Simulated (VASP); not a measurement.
# Dy5C in VASP: a series of runs

Dy5C is run at these levels: PBE; tasks: single point.

Program: VASP 6.6.1. These are calculated values, not measurements. Logs are shortened: lines on timing, memory, paths and dates and some standing lists are left out, and cuts for length are marked.

### Step 1. The cell of the first run

It takes space group P2/m (No. 10, monoclinic). The conventional cell has a = 5.563 Å, b = 3.359 Å, c = 8.882 Å, α = 90.00°, β = 108.12°, γ = 90.00°. Dy (site symmetry m) has 2 C at 2.43 Å and 11 Dy at 3.29 to 3.78 Å within 3.8 Å. Dy (site symmetry m) has 12 Dy at 3.33 to 3.78 Å and 2 C at 4.31 to 4.32 Å within 4.4 Å. Within 4.3 Å of Dy (site symmetry 2/m) lie 4 C at 3.25 Å and 10 Dy at 3.29 to 3.70 Å. C (site symmetry 2/m) has 8 Dy at 2.43 to 3.25 Å and 2 C at 3.36 Å within 3.4 Å.

The cell was generated, and may not be a known phase.

### Step 2. Single point, PBE

Contents of INCAR:

```
PREC = Accurate
ENCUT = 600
EDIFF = 1E-6
ISMEAR = 0
SIGMA = 0.2
LREAL = F
LASPH = T
NELM = 200
ALGO = Normal
ISIF = 2
LWAVE = F
LCHARG = F
GGA = PE
NBANDS = 34
GGA_COMPAT = F
LMAXMIX = 6
```

Contents of KPOINTS:

```
Automatic mesh
0
Gamma
  4 4 2
```

Contents of POSCAR:

```
Dy5C
1.0
    5.5550466254      0.0000000000     -0.2932134985
    0.0000000000      3.3591583858      0.0000000000
   -2.3521015891      0.0000000000      8.5771995675
Dy C
5 1
Direct
    0.1041525065      0.5000000000      0.2076441274
    0.6952578808      0.0000000000      0.3908406128
    0.8958474935      0.5000000000      0.7923558726
    0.3047421192      0.0000000000      0.6091593872
    0.5000000000      0.5000000000      0.0000000000
    0.0000000000      0.0000000000      0.0000000000
```

Potentials or basis: VASP PAW PBE potentials, release 64 (Dy_3, C), 4f in core.

Run with:

```console
$ cat potpaw_PBE.64/Dy_3/POTCAR potpaw_PBE.64/C/POTCAR > POTCAR
$ mpirun -np 1 vasp_std > vasp.out
```

OUTCAR:

```text
PREC = Accurate
   ENCUT = 600
   EDIFF = 1E-6
   ISMEAR = 0
   LREAL = F
   LASPH = T
   NELM = 200
   ISIF = 2
   GGA = PE

 ion  position               nearest neighbor table
   1  0.104  0.500  0.208-   6 2.43   6 2.43   5 3.29   5 3.29   3 3.51   2 3.59   2 3.59   2 3.60
                             2 3.60   4 3.78   4 3.78
   2  0.695  0.000  0.391-   4 3.33   4 3.34   1 3.59   1 3.59   1 3.60   1 3.60   5 3.70   5 3.70
                             3 3.78   3 3.78
   3  0.896  0.500  0.792-   6 2.43   6 2.43   5 3.29   5 3.29   1 3.51   4 3.59   4 3.59   4 3.60
                             4 3.60   2 3.78   2 3.78
   4  0.305  0.000  0.609-   2 3.33   2 3.34   3 3.59   3 3.59   3 3.60   3 3.60   5 3.70   5 3.70
                             1 3.78   1 3.78
   5  0.500  0.500  0.000-   1 3.29   3 3.29   3 3.29   1 3.29   4 3.70   2 3.70   4 3.70   2 3.70

   6  0.000  0.000  0.000-   1 2.43   3 2.43   1 2.43   3 2.43

  LATTYP: Found a simple monoclinic cell.
 ALAT       =     5.5627796259
 B/A-ratio  =     0.6038632863
 C/A-ratio  =     1.5966165645
 COS(beta)  =    -0.3109615852

  Lattice vectors:

 A1 = (   5.5550466254,   0.0000000000,  -0.2932134985)
 A2 = (   0.0000000000,  -3.3591583858,   0.0000000000)
 A3 = (  -3.2029450363,   0.0000000000,  -8.2839860690)

Analysis of symmetry for initial positions (statically):
=====================================================================
 Subroutine PRICEL returns:
 Original cell was already a primitive cell.

 Routine SETGRP: Setting up the symmetry group for a
 simple monoclinic supercell.

 Subroutine GETGRP returns: Found  4 space group operations
 (whereof  4 operations were pure point group operations)
 out of a pool of  4 trial point group operations.

The static configuration has the point symmetry C_2h.

Analysis of symmetry for dynamics (positions and initial velocities):
=====================================================================
 Subroutine PRICEL returns:
 Original cell was already a primitive cell.

 Routine SETGRP: Setting up the symmetry group for a
 simple monoclinic supercell.

 Subroutine GETGRP returns: Found  4 space group operations
 (whereof  4 operations were pure point group operations)
 out of a pool of  4 trial point group operations.

The dynamic configuration has the point symmetry C_2h.

 Subroutine INISYM returns: Found  4 space group operations
 (whereof  4 operations are pure point group operations),
 and found     1 'primitive' translations

----------------------------------------------------------------------------------------

                                     Primitive cell

  volume of cell :     157.7363

  direct lattice vectors                    reciprocal lattice vectors
     5.555046625  0.000000000 -0.293213499     0.182660429  0.000000000  0.050090462
     0.000000000  3.359158386  0.000000000     0.000000000  0.297693614  0.000000000
    -2.352101589  0.000000000  8.577199567     0.006244288  0.000000000  0.118300524

  length of vectors
     5.562779626  3.359158386  8.893859359     0.189404030  0.297693614  0.118465206

  position of ions in fractional coordinates (direct lattice)
     0.104152507  0.500000000  0.207644127
     0.695257881  0.000000000  0.390840613
     0.895847493  0.500000000  0.792355873
     0.304742119  0.000000000  0.609159387
     0.500000000  0.500000000  0.000000000
     0.000000000  0.000000000  0.000000000

  ion indices of the primitive-cell ions
   primitive index   ion index
                 1           1
                 2           2
                 3           3
                 4           4
                 5           5
                 6           6

----------------------------------------------------------------------------------------

 KPOINTS: Automatic mesh

Automatic generation of k-mesh.
 Grid dimensions read from file:
 generate k-points for:    4    4    2

 Generating k-lattice:

  Cartesian coordinates                     Fractional coordinates (reciprocal lattice)
     0.045665107  0.000000000  0.012522615     0.250000000  0.000000000  0.000000000
     0.000000000  0.074423404  0.000000000     0.000000000  0.250000000  0.000000000
     0.003122144  0.000000000  0.059150262     0.000000000  0.000000000  0.500000000

  Length of vectors
     0.047351008  0.074423404  0.059232603

  Shift w.r.t. Gamma in fractional coordinates (k-lattice)
     0.000000000  0.000000000  0.000000000

 Subroutine IBZKPT returns following result:
 ===========================================

 Found     18 irreducible k-points:

 Following reciprocal coordinates:
            Coordinates               Weight
  0.000000  0.000000  0.000000      1.000000
  0.250000  0.000000  0.000000      2.000000
  0.500000  0.000000  0.000000      1.000000
  0.000000  0.250000  0.000000      2.000000
  0.250000  0.250000  0.000000      4.000000
  0.500000  0.250000  0.000000      2.000000
[... 10 lines left out ...]
  0.250000  0.500000  0.500000      2.000000
  0.500000  0.500000  0.500000      1.000000
   k-points           NKPTS =     18   k-points in BZ     NKDIM =     18   number of bands    NBANDS=     34
   number of dos      NEDOS =    301   number of ions     NIONS =      6
   total plane-waves  NPLWV =  96768
   dimension x,y,z NGX =    48 NGY =   28 NGZ =   72
   dimension x,y,z NGXF=    96 NGYF=   56 NGZF=  144
   ions per type =               5   1
   NGX,Y,Z   is equivalent  to a cutoff of  14.34, 13.86, 13.46 a.u.
   NGXF,Y,Z  is equivalent  to a cutoff of  28.69, 27.71, 26.92 a.u.
 SYSTEM =  unknown system
   PREC   = accura    normal or accurate (medium, high low for compatibility)
   ISTART =      0    job   : 0-new  1-cont  2-samecut
   ICHARG =      2    charge: 1-file 2-atom 10-const
   ISPIN  =      1    spin polarized calculation?
   LNONCOLLINEAR =      F non collinear calculations
   LSORBIT =      F    spin-orbit coupling
   LASPH  =      T    aspherical Exc in radial PAW
   ENCUT  =  600.0 eV  44.10 Ry    6.64 a.u.  11.11  6.71 17.76*2*pi/ulx,y,z
   NELM   =    200;   NELMIN=  2; NELMDL= -5     # of ELM steps
   EDIFF  = 0.1E-05   stopping-criterion for ELM
   LREAL  =      F    real-space projection
[... 7 lines left out ...]
   TEBEG  =    0.0;   TEEND  =   0.0 temperature during run
   PSTRESS=    0.0 pullay stress
   NELECT =      49.0000    total number of electrons
   NUPDOWN=      -1.0000    fix difference up-down
   EMIN   =  10.00;   EMAX   =-10.00  energy-range for DOS
   EFERMI =   0.00;   METHOD = LEGACY
   ISMEAR =     0;   SIGMA  =   0.20  broadening in eV -4-tet -1-fermi 0-gaus
   EFERMI_NEDOS =   21; number of points for ismear=-14 and -15
   IALGO  =     38    algorithm
   IMIX   =      4    mixing-type and parameters
     AMIX     =   0.40;   BMIX     =  1.00
     AMIX_MAG =   1.60;   BMIX_MAG =  1.00
  volume/ion in A,a.u.               =      26.29       177.41
  Fermi-wavevector in a.u.,A,eV,Ry     =   1.108740  2.095215 16.725699  1.229304
  Thomas-Fermi vector in A             =   2.245271
   LORBIT       =      0    0 simple, 1 ext, 2 COOP (PROOUT), +10 PAW based schemes
   GGA     = PE    functional components
   LHFCALC =     F    Hartree Fock is set to
   AEXX    =    0.0000 exact exchange contribution
   IVDW    =     0    specifies the selected vdW correction
   LEPSILON=     F    determine dielectric tensor
   LRPA    =     F    only Hartree local field effects (RPA)
 non-spin polarized calculation
 Gauss-broadening in eV      SIGMA  =   0.20
  energy-cutoff  :      600.00
  volume of cell :      157.74
 maximum number of plane-waves:      5318
 NGX is ok and might be reduce to    48
   NGX = 23   NGY = 13   NGZ = 35

 number of electron      48.9999999 magnetization

 Free energy of the ion-electron system (eV)
  ---------------------------------------------------
  ext. energy  EPLUGINS =         0.00000000
  ---------------------------------------------------
  free energy    TOTEN  =       -30.91687929 eV

  energy without entropy =      -30.78436614  energy(sigma->0) =      -30.85062271

 E-fermi :   3.4362     XC(G=0): -10.1186

 val. band max:        3.4301396463   @ k =   0.0000   0.0000   0.5000
 cond. band min:       3.4682098226   @ k =   0.0000   0.2500   0.0000
 fundamental gap:      0.0380701763
 Fermi energy:         3.4361847750

 k-point     1 :       0.0000    0.0000    0.0000
  band No.  band energies     occupation
      1     -20.4067      2.00000
      2     -20.1645      2.00000
      3     -20.1191      2.00000
      4     -19.9670      2.00000
      5     -19.9143      2.00000
      6     -19.7519      2.00000
[... 26 lines left out ...]
     33       6.2869      0.00000
     34       6.3640      0.00000

 k-point     2 :       0.2500    0.0000    0.0000
  band No.  band energies     occupation
      1     -20.3858      2.00000
      2     -20.2088      2.00000
      3     -20.0884      2.00000
      4     -19.9709      2.00000
      5     -19.9657      2.00000
      6     -19.7328      2.00000
[... 26 lines left out ...]
     33       6.3097      0.00000
     34       6.4227      0.00000

 k-point     3 :       0.5000    0.0000    0.0000
  band No.  band energies     occupation
      1     -20.3670      2.00000
      2     -20.2535      2.00000
      3     -20.0450      2.00000
      4     -20.0032      2.00000
      5     -19.9645      2.00000
      6     -19.7193      2.00000
[... 26 lines left out ...]
     33       6.4614      0.00000
     34       6.4869      0.00000

 k-point     4 :       0.0000    0.2500    0.0000
  band No.  band energies     occupation
      1     -20.3669      2.00000
      2     -20.2669      2.00000
      3     -20.1226      2.00000
      4     -20.0632      2.00000
      5     -19.8980      2.00000
      6     -19.8686      2.00000
[... 26 lines left out ...]
     33       5.6934      0.00000
     34       6.0990      0.00000

 k-point     5 :       0.2500    0.2500    0.0000
  band No.  band energies     occupation
      1     -20.3479      2.00000
      2     -20.2647      2.00000
      3     -20.1623      2.00000
      4     -20.0480      2.00000
      5     -19.9207      2.00000
      6     -19.8844      2.00000
[... 399 lines left out ...]
 k-point    16 :       0.0000    0.5000    0.5000
  band No.  band energies     occupation
      1     -20.5444      2.00000
      2     -20.3268      2.00000
      3     -20.2092      2.00000
      4     -20.0879      2.00000
      5     -20.0312      2.00000
      6     -20.0053      2.00000
[... 26 lines left out ...]
     33       6.1233      0.00000
     34       6.1391      0.00000

 k-point    17 :       0.2500    0.5000    0.5000
  band No.  band energies     occupation
      1     -20.5413      2.00000
      2     -20.3100      2.00000
      3     -20.2183      2.00000
      4     -20.1141      2.00000
      5     -20.0301      2.00000
      6     -20.0167      2.00000
[... 26 lines left out ...]
     33       5.6879      0.00000
     34       6.0728      0.00000

 k-point    18 :       0.5000    0.5000    0.5000
  band No.  band energies     occupation
      1     -20.5379      2.00000
      2     -20.2887      2.00000
      3     -20.2275      2.00000
      4     -20.1472      2.00000
      5     -20.0240      2.00000
      6     -19.9794      2.00000
[... 26 lines left out ...]
     33       6.3158      0.00000
     34       6.4055      0.00000

------------------------ aborting loop because EDIFF is reached ----------------------------------------

  FORCE on cell =-STRESS in cart. coord.  units (eV):
  Direction    XX          YY          ZZ          XY          YZ          ZX
  --------------------------------------------------------------------------------------
  -------------------------------------------------------------------------------------
  Total        0.8840575      1.0052141      0.5308334      0.0000000      0.0000000      0.0484673
  in kB        8.9796530     10.2102794      5.3918440      0.0000000      0.0000000      0.4922982
  external PRESSURE =       8.1939254 kB  Pullay stress =       0.0000000 kB

 VOLUME and BASIS-vectors are now :
 -----------------------------------------------------------------------------
  energy-cutoff  :      600.00
  volume of cell :      157.74
      direct lattice vectors                 reciprocal lattice vectors
     5.555046625  0.000000000 -0.293213499     0.182660429  0.000000000  0.050090462
     0.000000000  3.359158386  0.000000000     0.000000000  0.297693614  0.000000000
    -2.352101589  0.000000000  8.577199567     0.006244288  0.000000000  0.118300524

 POSITION                                       TOTAL-FORCE (eV/Angst)
 -----------------------------------------------------------------------------------
      0.09017      1.67958      1.75047         0.002165      0.000000     -0.019710
      2.94289      0.00000      3.14846         0.000888     -0.000000      0.016110
      3.11277      1.67958      6.53352        -0.002165     -0.000000      0.019710
      0.26005      0.00000      5.13553        -0.000888     -0.000000     -0.016110
      2.77752      1.67958     -0.14661         0.000000     -0.000000      0.000000
      0.00000      0.00000      0.00000         0.000000     -0.000000      0.000000
 -----------------------------------------------------------------------------------
    total drift:                                0.000000      0.000000      0.000000

  FREE ENERGIE OF THE ION-ELECTRON SYSTEM (eV)
  ---------------------------------------------------
  free  energy   TOTEN  =       -30.9168792907 eV

  energy  without entropy=      -30.7843661371  energy(sigma->0) =      -30.85062271
```

It took 63 s on 1 thread of Intel Xeon 6975P-C (Granite Rapids), shared host; peak memory 0.33 GiB.

What came out:

```yaml
Free_energy: -30.9169 eV
Pressure: 0.8 GPa
Largest_force: 0.020 eV/Å
Band_gap_on_the_k_mesh: zero (an odd number of electrons rules out a gap without spin polarisation)
```

Forces in eV/Å, atoms in the order of the input:
```
Dy   0.002  0.000 -0.020
Dy   0.001  0.000  0.016
Dy  -0.002  0.000  0.020
Dy  -0.001  0.000 -0.016
Dy   0.000  0.000  0.000
C    0.000  0.000  0.000
```

Levels at points of the mesh, in eV from the Fermi level:
```csv
k point,band 21,band 22,band 23,band 24,band 25,band 26,band 27,band 28
"(0.00, 0.00, 0.00)",-1.61,-0.68,-0.62,-0.45,-0.10,0.17,0.69,0.81
"(0.50, 0.00, 0.00)",-1.12,-0.78,-0.60,-0.48,0.22,0.42,0.58,0.65
"(0.00, 0.50, 0.00)",-1.52,-1.05,-0.75,-0.33,-0.01,0.11,0.35,0.96
"(0.50, 0.50, 0.00)",-1.55,-0.90,-0.52,0.04,0.14,0.49,0.54,0.57
"(0.00, 0.00, 0.50)",-1.38,-0.69,-0.62,-0.01,0.22,0.23,0.42,0.58
"(0.50, 0.00, 0.50)",-1.12,-0.78,-0.59,-0.48,0.22,0.41,0.58,0.65
"(0.00, 0.50, 0.50)",-1.39,-1.10,-0.69,-0.19,-0.10,-0.03,0.73,1.16
"(0.50, 0.50, 0.50)",-1.54,-0.90,-0.52,0.04,0.14,0.50,0.53,0.56
```

Caveat: the k points lie up to 0.47 Å⁻¹ apart, too coarse for converged energies and pressures of a metal; spin-orbit coupling is left out, which moves the levels of the heavy elements; the 4f electrons are frozen in the core, so they carry no moment and show no levels. Spin polarisation is off, so any magnetic state and its effect on volume and gap are missing.

### Step 3. Single point, PBE

Contents of INCAR:

```
SYSTEM = Dy5C
PREC = Accurate ; ENCUT = 600
EDIFF = 1E-6 ; ISMEAR = 0
SIGMA = 0.1 ; LREAL = .False.
LASPH = .True. ; NELM = 200
ALGO = Normal ; ISIF = 2
LWAVE = .False. ; LCHARG = .False.
GGA = PE ; NBANDS = 34
GGA_COMPAT = .False. ; LMAXMIX = 6
```

Contents of KPOINTS:

```
Automatic mesh
0
Gamma
  4 4 6
  0 0 0
```

Contents of POSCAR:

```
Dy5C
1.0
    2.7813773197     -8.4414014845      0.0000000000
    2.7813773197      8.4414014845      0.0000000000
    0.0000000000      0.0000000000      3.3591456384
Dy C
5 1
Direct
    0.1038237115      0.8961762885      0.5000000000
    0.6954203210      0.3045796790      0.0000000000
    0.8961762885      0.1038237115      0.5000000000
    0.3045796790      0.6954203210      0.0000000000
    0.5000000000      0.5000000000      0.5000000000
    0.0000000000      0.0000000000      0.0000000000
```

Potentials or basis: VASP PAW PBE potentials, release 64 (Dy_3, C), 4f in core.

Run with:

```console
$ cat potpaw_PBE.64/Dy_3/POTCAR potpaw_PBE.64/C/POTCAR > POTCAR
$ mpirun -np 1 vasp_std > vasp.out
```

It took 4.7 min on 1 thread of Intel Xeon Platinum 8259CL at 2.50GHz (Skylake/Cascade Lake), shared host; peak memory 0.44 GiB.

It converged, with:

```yaml
Free_energy: -30.8268 eV
Pressure: 0.8 GPa
Largest_force: 0.035 eV/Å
Band_gap_on_the_k_mesh: zero (an odd number of electrons rules out a gap without spin polarisation)
```

Forces on the atoms (eV/Å):
```
Dy   0.000 -0.006  0.000
Dy   0.000  0.035  0.000
Dy   0.000  0.006  0.000
Dy   0.000 -0.035  0.000
Dy   0.000  0.000  0.000
C    0.000  0.000  0.000
```

Stress tensor (GPa, compression positive):
```
0.60 0.00 0.00
0.00 0.15 0.00
0.00 0.00 1.51
```

Levels at points of the mesh, in eV from the Fermi level:
```tsv
k point	band 20	band 21	band 22	band 23	band 24	band 25	band 26	band 27	band 28	band 29
(0.00, 0.00, 0.00)	-1.95	-1.65	-0.69	-0.65	-0.48	-0.13	0.14	0.67	0.78	0.86
(0.50, 0.00, 0.00)	-2.75	-1.15	-0.81	-0.62	-0.51	0.19	0.39	0.56	0.61	0.72
(0.50, 0.50, 0.00)	-1.99	-1.40	-0.73	-0.65	-0.04	0.19	0.22	0.39	0.55	0.84
(0.00, 0.00, 0.50)	-1.63	-1.56	-1.08	-0.78	-0.37	-0.04	0.08	0.33	0.93	1.57
(0.50, 0.00, 0.50)	-1.58	-1.57	-0.93	-0.57	0.02	0.12	0.48	0.50	0.55	0.77
(0.50, 0.50, 0.50)	-1.70	-1.43	-1.13	-0.72	-0.20	-0.14	-0.06	0.70	1.13	1.18
```

Caveat: spin-orbit coupling is left out, which moves the levels of the heavy elements; the 4f electrons are frozen in the core, so they carry no moment and show no levels.

The gap in the log of VASP goes by the Fermi energy; the results here count the filled bands.